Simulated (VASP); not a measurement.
# KRb2MoF6 (Fm-3m) in VASP: single point with r2SCAN

Aim: the single point of KRb2MoF6 with r2SCAN.

Program: VASP 6.6.1. These are calculated values, not measurements. Logs are shortened: lines on timing, memory, paths and dates and some standing lists are left out, and cuts for length are marked.

### 1 The cell of the first run

It takes space group Fm-3m (No. 225, cubic). The conventional cell has a = 9.048 Å, b = 9.048 Å, c = 9.048 Å, α = 90.00°, β = 90.00°, γ = 90.00°. Within 2.7 Å of Mo (site symmetry m-3m) lie 6 F at 2.04 Å. K (site symmetry m-3m) has 6 F at 2.48 Å within 3.3 Å. Rb (site symmetry -43m) has 12 F at 3.21 Å and 4 Mo at 3.92 Å and 4 K at 3.92 Å within 4.2 Å. F (site symmetry 4mm) has 1 Mo at 2.04 Å and 1 K at 2.48 Å within 2.7 Å.

### 2 Single point, r2SCAN

POSCAR

```
KRb2MoF6
1.0
    0.0000000000      4.5240719104      4.5240719104
    4.5240719104      0.0000000000      4.5240719104
    4.5240719104      4.5240719104      0.0000000000
Mo K Rb F
1 1 2 6
Direct
    0.0000000000      0.0000000000      0.0000000000
    0.5000000000      0.5000000000      0.5000000000
    0.2500000000      0.2500000000      0.2500000000
    0.7500000000      0.7500000000      0.7500000000
    0.7743776255      0.2256223745      0.2256223745
    0.2256223745      0.7743776255      0.2256223745
    0.2256223745      0.7743776255      0.7743776255
    0.7743776255      0.2256223745      0.7743776255
    0.2256223745      0.2256223745      0.7743776255
    0.7743776255      0.7743776255      0.2256223745
```

INCAR.step1

```
PREC     = Accurate       # precision mode
ENCUT    = 520            # plane-wave cutoff, eV
ISMEAR   = -1             # smearing method
SIGMA    = 0.1            # smearing width, eV
LREAL    = F              # projectors in reciprocal space
LASPH    = T              # aspherical terms in the spheres
NELM     = 100            # most SCF steps
NBANDS   = 52             # bands
GGA      = PE             # functional
ALGO     = Normal         # electronic algorithm
EDIFF    = 1E-4           # SCF threshold, eV
LWAVE    = T              # write WAVECAR
LCHARG   = F              # write CHGCAR
```

INCAR.step2

```
PREC     = Accurate       # precision mode
ENCUT    = 520            # plane-wave cutoff, eV
EDIFF    = 1E-6           # SCF threshold, eV
ISMEAR   = -1             # smearing method
SIGMA    = 0.1            # smearing width, eV
LREAL    = F              # projectors in reciprocal space
LASPH    = T              # aspherical terms in the spheres
NELM     = 100            # most SCF steps
ALGO     = Normal         # electronic algorithm
ISIF     = 2              # what is computed and relaxed
LWAVE    = F              # write WAVECAR
LCHARG   = T              # write CHGCAR
METAGGA  = R2SCAN         # meta-GGA
LMIXTAU  = T            
LELF     = T              # ELF
LVHAR    = T            
NBANDS   = 52             # bands
ISTART   = 1
```

KPOINTS

```
regular mesh
0
Gamma
  7 7 7
```

Potentials or basis: VASP PAW PBE potentials, release 64 (Mo_sv, K_sv, Rb_sv, F).

Started as:

```bash
$ cat potpaw_PBE.64/Mo_sv/POTCAR potpaw_PBE.64/K_sv/POTCAR potpaw_PBE.64/Rb_sv/POTCAR potpaw_PBE.64/F/POTCAR > POTCAR
$ cp INCAR.step1 INCAR
$ mpirun -np 1 vasp_std > vasp.out
$ cp INCAR.step2 INCAR
$ mpirun -np 1 vasp_std > vasp.out
```

OUTCAR:

```text
PREC = Accurate
   ENCUT = 520
   EDIFF = 1E-6
   ISMEAR = -1
   LREAL = F
   LASPH = T
   NELM = 100
   ISIF = 2
   METAGGA = R2SCAN
   ISTART = 1

 ion  position               nearest neighbor table
   1  0.000  0.000  0.000-   5 2.04   6 2.04   7 2.04   8 2.04   9 2.04  10 2.04   4 3.92   4 3.92
                             3 3.92   4 3.92   4 3.92   3 3.92   3 3.92   3 3.92
   2  0.500  0.500  0.500-   5 2.48   6 2.48   7 2.48   8 2.48   9 2.48  10 2.48   3 3.92   3 3.92
                             3 3.92   4 3.92   3 3.92   4 3.92   4 3.92   4 3.92
   3  0.250  0.250  0.250-   5 3.21   8 3.21  10 3.21   6 3.21   7 3.21  10 3.21   7 3.21   8 3.21
                             9 3.21   5 3.21   6 3.21   9 3.21   1 3.92   2 3.92   1 3.92   1 3.92
   4  0.750  0.750  0.750-   7 3.21   8 3.21  10 3.21   5 3.21   6 3.21  10 3.21   5 3.21   8 3.21
                             9 3.21   6 3.21   7 3.21   9 3.21   1 3.92   2 3.92   2 3.92   1 3.92
   5  0.774  0.226  0.226-   1 2.04   2 2.48   4 3.21   4 3.21   3 3.21   3 3.21
   6  0.226  0.774  0.226-   1 2.04   2 2.48   4 3.21   4 3.21   3 3.21   3 3.21
   7  0.226  0.774  0.774-   1 2.04   2 2.48   4 3.21   4 3.21   3 3.21   3 3.21
   8  0.774  0.226  0.774-   1 2.04   2 2.48   4 3.21   4 3.21   3 3.21   3 3.21
   9  0.226  0.226  0.774-   1 2.04   2 2.48   4 3.21   4 3.21   3 3.21   3 3.21
  10  0.774  0.774  0.226-   1 2.04   2 2.48   4 3.21   4 3.21   3 3.21   3 3.21

  LATTYP: Found a face centered cubic cell.
 ALAT       =     9.0481438208

  Lattice vectors:

 A1 = (   0.0000000000,   4.5240719104,   4.5240719104)
 A2 = (   4.5240719104,   0.0000000000,   4.5240719104)
 A3 = (   4.5240719104,   4.5240719104,   0.0000000000)

Analysis of symmetry for initial positions (statically):
=====================================================================
 Subroutine PRICEL returns:
 Original cell was already a primitive cell.

 Routine SETGRP: Setting up the symmetry group for a
 face centered cubic supercell.

 Subroutine GETGRP returns: Found 48 space group operations
 (whereof 48 operations were pure point group operations)
 out of a pool of 48 trial point group operations.

The static configuration has the point symmetry O_h .

Analysis of symmetry for dynamics (positions and initial velocities):
=====================================================================
 Subroutine PRICEL returns:
 Original cell was already a primitive cell.

 Routine SETGRP: Setting up the symmetry group for a
 face centered cubic supercell.

 Subroutine GETGRP returns: Found 48 space group operations
 (whereof 48 operations were pure point group operations)
 out of a pool of 48 trial point group operations.

The dynamic configuration has the point symmetry O_h .

 Subroutine INISYM returns: Found 48 space group operations
 (whereof 48 operations are pure point group operations),
 and found     1 'primitive' translations

----------------------------------------------------------------------------------------

                                     Primitive cell

  volume of cell :     185.1904

  direct lattice vectors                    reciprocal lattice vectors
     0.000000000  4.524071910  4.524071910    -0.110519905  0.110519905  0.110519905
     4.524071910  0.000000000  4.524071910     0.110519905 -0.110519905  0.110519905
     4.524071910  4.524071910  0.000000000     0.110519905  0.110519905 -0.110519905

  length of vectors
     6.398003853  6.398003853  6.398003853     0.191426092  0.191426092  0.191426092

  position of ions in fractional coordinates (direct lattice)
     0.000000000  0.000000000  0.000000000
     0.500000000  0.500000000  0.500000000
     0.250000000  0.250000000  0.250000000
     0.750000000  0.750000000  0.750000000
     0.774377626  0.225622374  0.225622374
     0.225622374  0.774377626  0.225622374
     0.225622374  0.774377626  0.774377626
     0.774377626  0.225622374  0.774377626
     0.225622374  0.225622374  0.774377626
     0.774377626  0.774377626  0.225622374

  ion indices of the primitive-cell ions
   primitive index   ion index
                 1           1
                 2           2
                 3           3
                 4           4
                 5           5
                 6           6
                 7           7
                 8           8
                 9           9
                10          10

----------------------------------------------------------------------------------------

 KPOINTS: regular mesh

Automatic generation of k-mesh.
 Grid dimensions read from file:
 generate k-points for:    7    7    7

 Generating k-lattice:

  Cartesian coordinates                     Fractional coordinates (reciprocal lattice)
    -0.015788558  0.015788558  0.015788558     0.142857143  0.000000000  0.000000000
     0.015788558 -0.015788558  0.015788558     0.000000000  0.142857143  0.000000000
     0.015788558  0.015788558 -0.015788558     0.000000000  0.000000000  0.142857143

  Length of vectors
     0.027346585  0.027346585  0.027346585

  Shift w.r.t. Gamma in fractional coordinates (k-lattice)
     0.000000000  0.000000000  0.000000000

 Subroutine IBZKPT returns following result:
 ===========================================

 Found     20 irreducible k-points:

 Following reciprocal coordinates:
            Coordinates               Weight
  0.000000  0.000000  0.000000      1.000000
  0.142857  0.000000  0.000000      8.000000
  0.285714  0.000000  0.000000      8.000000
  0.428571  0.000000  0.000000      8.000000
  0.142857  0.142857  0.000000      6.000000
  0.285714  0.142857  0.000000     24.000000
[... 12 lines left out ...]
 -0.428571  0.428571  0.142857     24.000000
 -0.285714  0.428571  0.142857     24.000000
   k-points           NKPTS =     20   k-points in BZ     NKDIM =     20   number of bands    NBANDS=     52
   number of dos      NEDOS =    301   number of ions     NIONS =     10
   total plane-waves  NPLWV = 110592
   dimension x,y,z NGX =    48 NGY =   48 NGZ =   48
   dimension x,y,z NGXF=    96 NGYF=   96 NGZF=   96
   ions per type =               1   1   2   6
   NGX,Y,Z   is equivalent  to a cutoff of  12.47, 12.47, 12.47 a.u.
   NGXF,Y,Z  is equivalent  to a cutoff of  24.94, 24.94, 24.94 a.u.
 SYSTEM =  unknown system
   PREC   = accura    normal or accurate (medium, high low for compatibility)
   ISTART =      1    job   : 0-new  1-cont  2-samecut
   ICHARG =      0    charge: 1-file 2-atom 10-const
   ISPIN  =      1    spin polarized calculation?
   LNONCOLLINEAR =      F non collinear calculations
   LSORBIT =      F    spin-orbit coupling
   LASPH  =      T    aspherical Exc in radial PAW
   ENCUT  =  520.0 eV  38.22 Ry    6.18 a.u.  11.90 11.90 11.90*2*pi/ulx,y,z
   NELM   =    100;   NELMIN=  2; NELMDL=  0     # of ELM steps
   EDIFF  = 0.1E-05   stopping-criterion for ELM
   LREAL  =      F    real-space projection
   EDIFFG = 0.1E-04   stopping-criterion for IOM
   NSW    =      0    number of steps for IOM
   IBRION =     -1    ionic relax: 0-MD 1-quasi-New 2-CG
   NFREE  =      0    steps in history (QN), initial steepest desc. (CG)
   ISIF   =      2    stress and relaxation
   ISYM   =      2    0-nonsym 1-usesym 2-fastsym
   POTIM  = 0.5000    time-step for ionic-motion
   TEBEG  =    0.0;   TEEND  =   0.0 temperature during run
   PSTRESS=    0.0 pullay stress
   NELECT =      83.0000    total number of electrons
   NUPDOWN=      -1.0000    fix difference up-down
   EMIN   =  10.00;   EMAX   =-10.00  energy-range for DOS
   EFERMI =   0.00;   METHOD = LEGACY
   ISMEAR =    -1;   SIGMA  =   0.10  broadening in eV -4-tet -1-fermi 0-gaus
   EFERMI_NEDOS =   21; number of points for ismear=-14 and -15
   IALGO  =     38    algorithm
   IMIX   =      4    mixing-type and parameters
     AMIX     =   0.40;   BMIX     =  1.00
     AMIX_MAG =   1.60;   BMIX_MAG =  1.00
  volume/ion in A,a.u.               =      18.52       124.97
  Fermi-wavevector in a.u.,A,eV,Ry     =   1.252837  2.367519 21.355724  1.569601
  Thomas-Fermi vector in A             =   2.386719
   LORBIT       =      0    0 simple, 1 ext, 2 COOP (PROOUT), +10 PAW based schemes
   METAGGA = R2SCAN    functional components
   LHFCALC =     F    Hartree Fock is set to
   AEXX    =    0.0000 exact exchange contribution
   IVDW    =     0    specifies the selected vdW correction
   LEPSILON=     F    determine dielectric tensor
   LRPA    =     F    only Hartree local field effects (RPA)
 non-spin polarized calculation
  energy-cutoff  :      520.00
  volume of cell :      185.19
 maximum number of plane-waves:      5029
   NGX = 23   NGY = 23   NGZ = 23

 number of electron      82.9999981 magnetization

 Free energy of the ion-electron system (eV)
  ---------------------------------------------------
  ext. energy  EPLUGINS =         0.00000000
  ---------------------------------------------------
  free energy    TOTEN  =      -105.58697399 eV

  energy without entropy =     -105.17869744  energy(sigma->0) =     -105.38283571

 E-fermi :   3.1870     XC(G=0):  -9.1681

 val. band max:        3.1786142502   @ k =  -0.2857   0.4286   0.1429
 cond. band min:       3.1873857578   @ k =   0.4286   0.0000   0.0000
 fundamental gap:      0.0087715076
 Fermi energy:         3.1869675812

 k-point     1 :       0.0000    0.0000    0.0000
  band No.  band energies     occupation
      1     -60.9292      2.00000
      2     -34.4323      2.00000
      3     -34.4323      2.00000
      4     -34.4323      2.00000
      5     -28.8318      2.00000
      6     -26.4386      2.00000
[... 44 lines left out ...]
     51       7.7548      0.00000
     52       8.8323      0.00000

 k-point     2 :       0.1429    0.0000    0.0000
  band No.  band energies     occupation
      1     -60.9292      2.00000
      2     -34.4323      2.00000
      3     -34.4323      2.00000
      4     -34.4323      2.00000
      5     -28.8315      2.00000
      6     -26.4366      2.00000
[... 982 lines left out ...]
 k-point    20 :      -0.2857    0.4286    0.1429
  band No.  band energies     occupation
      1     -60.9292      2.00000
      2     -34.4324      2.00000
      3     -34.4324      2.00000
      4     -34.4323      2.00000
      5     -28.8305      2.00000
      6     -26.4208      2.00000
[... 44 lines left out ...]
     51       8.3654      0.00000
     52       8.7566      0.00000

------------------------ aborting loop because EDIFF is reached ----------------------------------------

  FORCE on cell =-STRESS in cart. coord.  units (eV):
  Direction    XX          YY          ZZ          XY          YZ          ZX
  --------------------------------------------------------------------------------------
  -------------------------------------------------------------------------------------
  Total        0.1710992      0.1710992      0.1710992      0.0000000     -0.0000000      0.0000000
  in kB        1.4802670      1.4802670      1.4802670      0.0000000     -0.0000000      0.0000000
  external PRESSURE =       1.4802670 kB  Pullay stress =       0.0000000 kB

 VOLUME and BASIS-vectors are now :
 -----------------------------------------------------------------------------
  energy-cutoff  :      520.00
  volume of cell :      185.19
      direct lattice vectors                 reciprocal lattice vectors
     0.000000000  4.524071910  4.524071910    -0.110519905  0.110519905  0.110519905
     4.524071910  0.000000000  4.524071910     0.110519905 -0.110519905  0.110519905
     4.524071910  4.524071910  0.000000000     0.110519905  0.110519905 -0.110519905

 POSITION                                       TOTAL-FORCE (eV/Angst)
 -----------------------------------------------------------------------------------
      0.00000      0.00000      0.00000        -0.000000      0.000000      0.000000
      4.52407      4.52407      4.52407        -0.000000      0.000000      0.000000
      2.26204      2.26204      2.26204        -0.000000     -0.000000     -0.000000
      6.78611      6.78611      6.78611        -0.000000      0.000000      0.000000
      2.04146      4.52407      4.52407         0.075830      0.000000      0.000000
      4.52407      2.04146      4.52407        -0.000000      0.075830      0.000000
      7.00668      4.52407      4.52407        -0.075830      0.000000      0.000000
      4.52407      7.00668      4.52407        -0.000000     -0.075830      0.000000
      4.52407      4.52407      2.04146        -0.000000      0.000000      0.075830
      4.52407      4.52407      7.00668        -0.000000      0.000000     -0.075830
 -----------------------------------------------------------------------------------
    total drift:                                0.000000      0.000000      0.000000

  FREE ENERGIE OF THE ION-ELECTRON SYSTEM (eV)
  ---------------------------------------------------
  free  energy   TOTEN  =      -105.5869739934 eV

  energy  without entropy=     -105.1786974358  energy(sigma->0) =     -105.38283571
```

It took 5.6 min on 1 thread of Intel Xeon 6975P-C (Granite Rapids), shared host; peak memory 0.48 GiB.

Results:

```
Free energy            : -105.5870 eV
Pressure               : 0.1 GPa
Largest force          : 0.076 eV/Å
Band gap on the k mesh : zero (an odd number of electrons rules out a gap without spin polarisation)
```

Forces in eV/Å, atoms in the order of the input:
```
Mo   0.000  0.000  0.000
K    0.000  0.000  0.000
Rb   0.000  0.000  0.000
Rb   0.000  0.000  0.000
F    0.076  0.000  0.000
F    0.000  0.076  0.000
F   -0.076  0.000  0.000
F    0.000 -0.076  0.000
F    0.000  0.000  0.076
F    0.000  0.000 -0.076
```

Caveat: the PAW data sets were made with another functional, which shifts forces and pressure a little; an odd number of electrons without spin polarisation forces a metal; a magnetic or distorted state may lie lower.
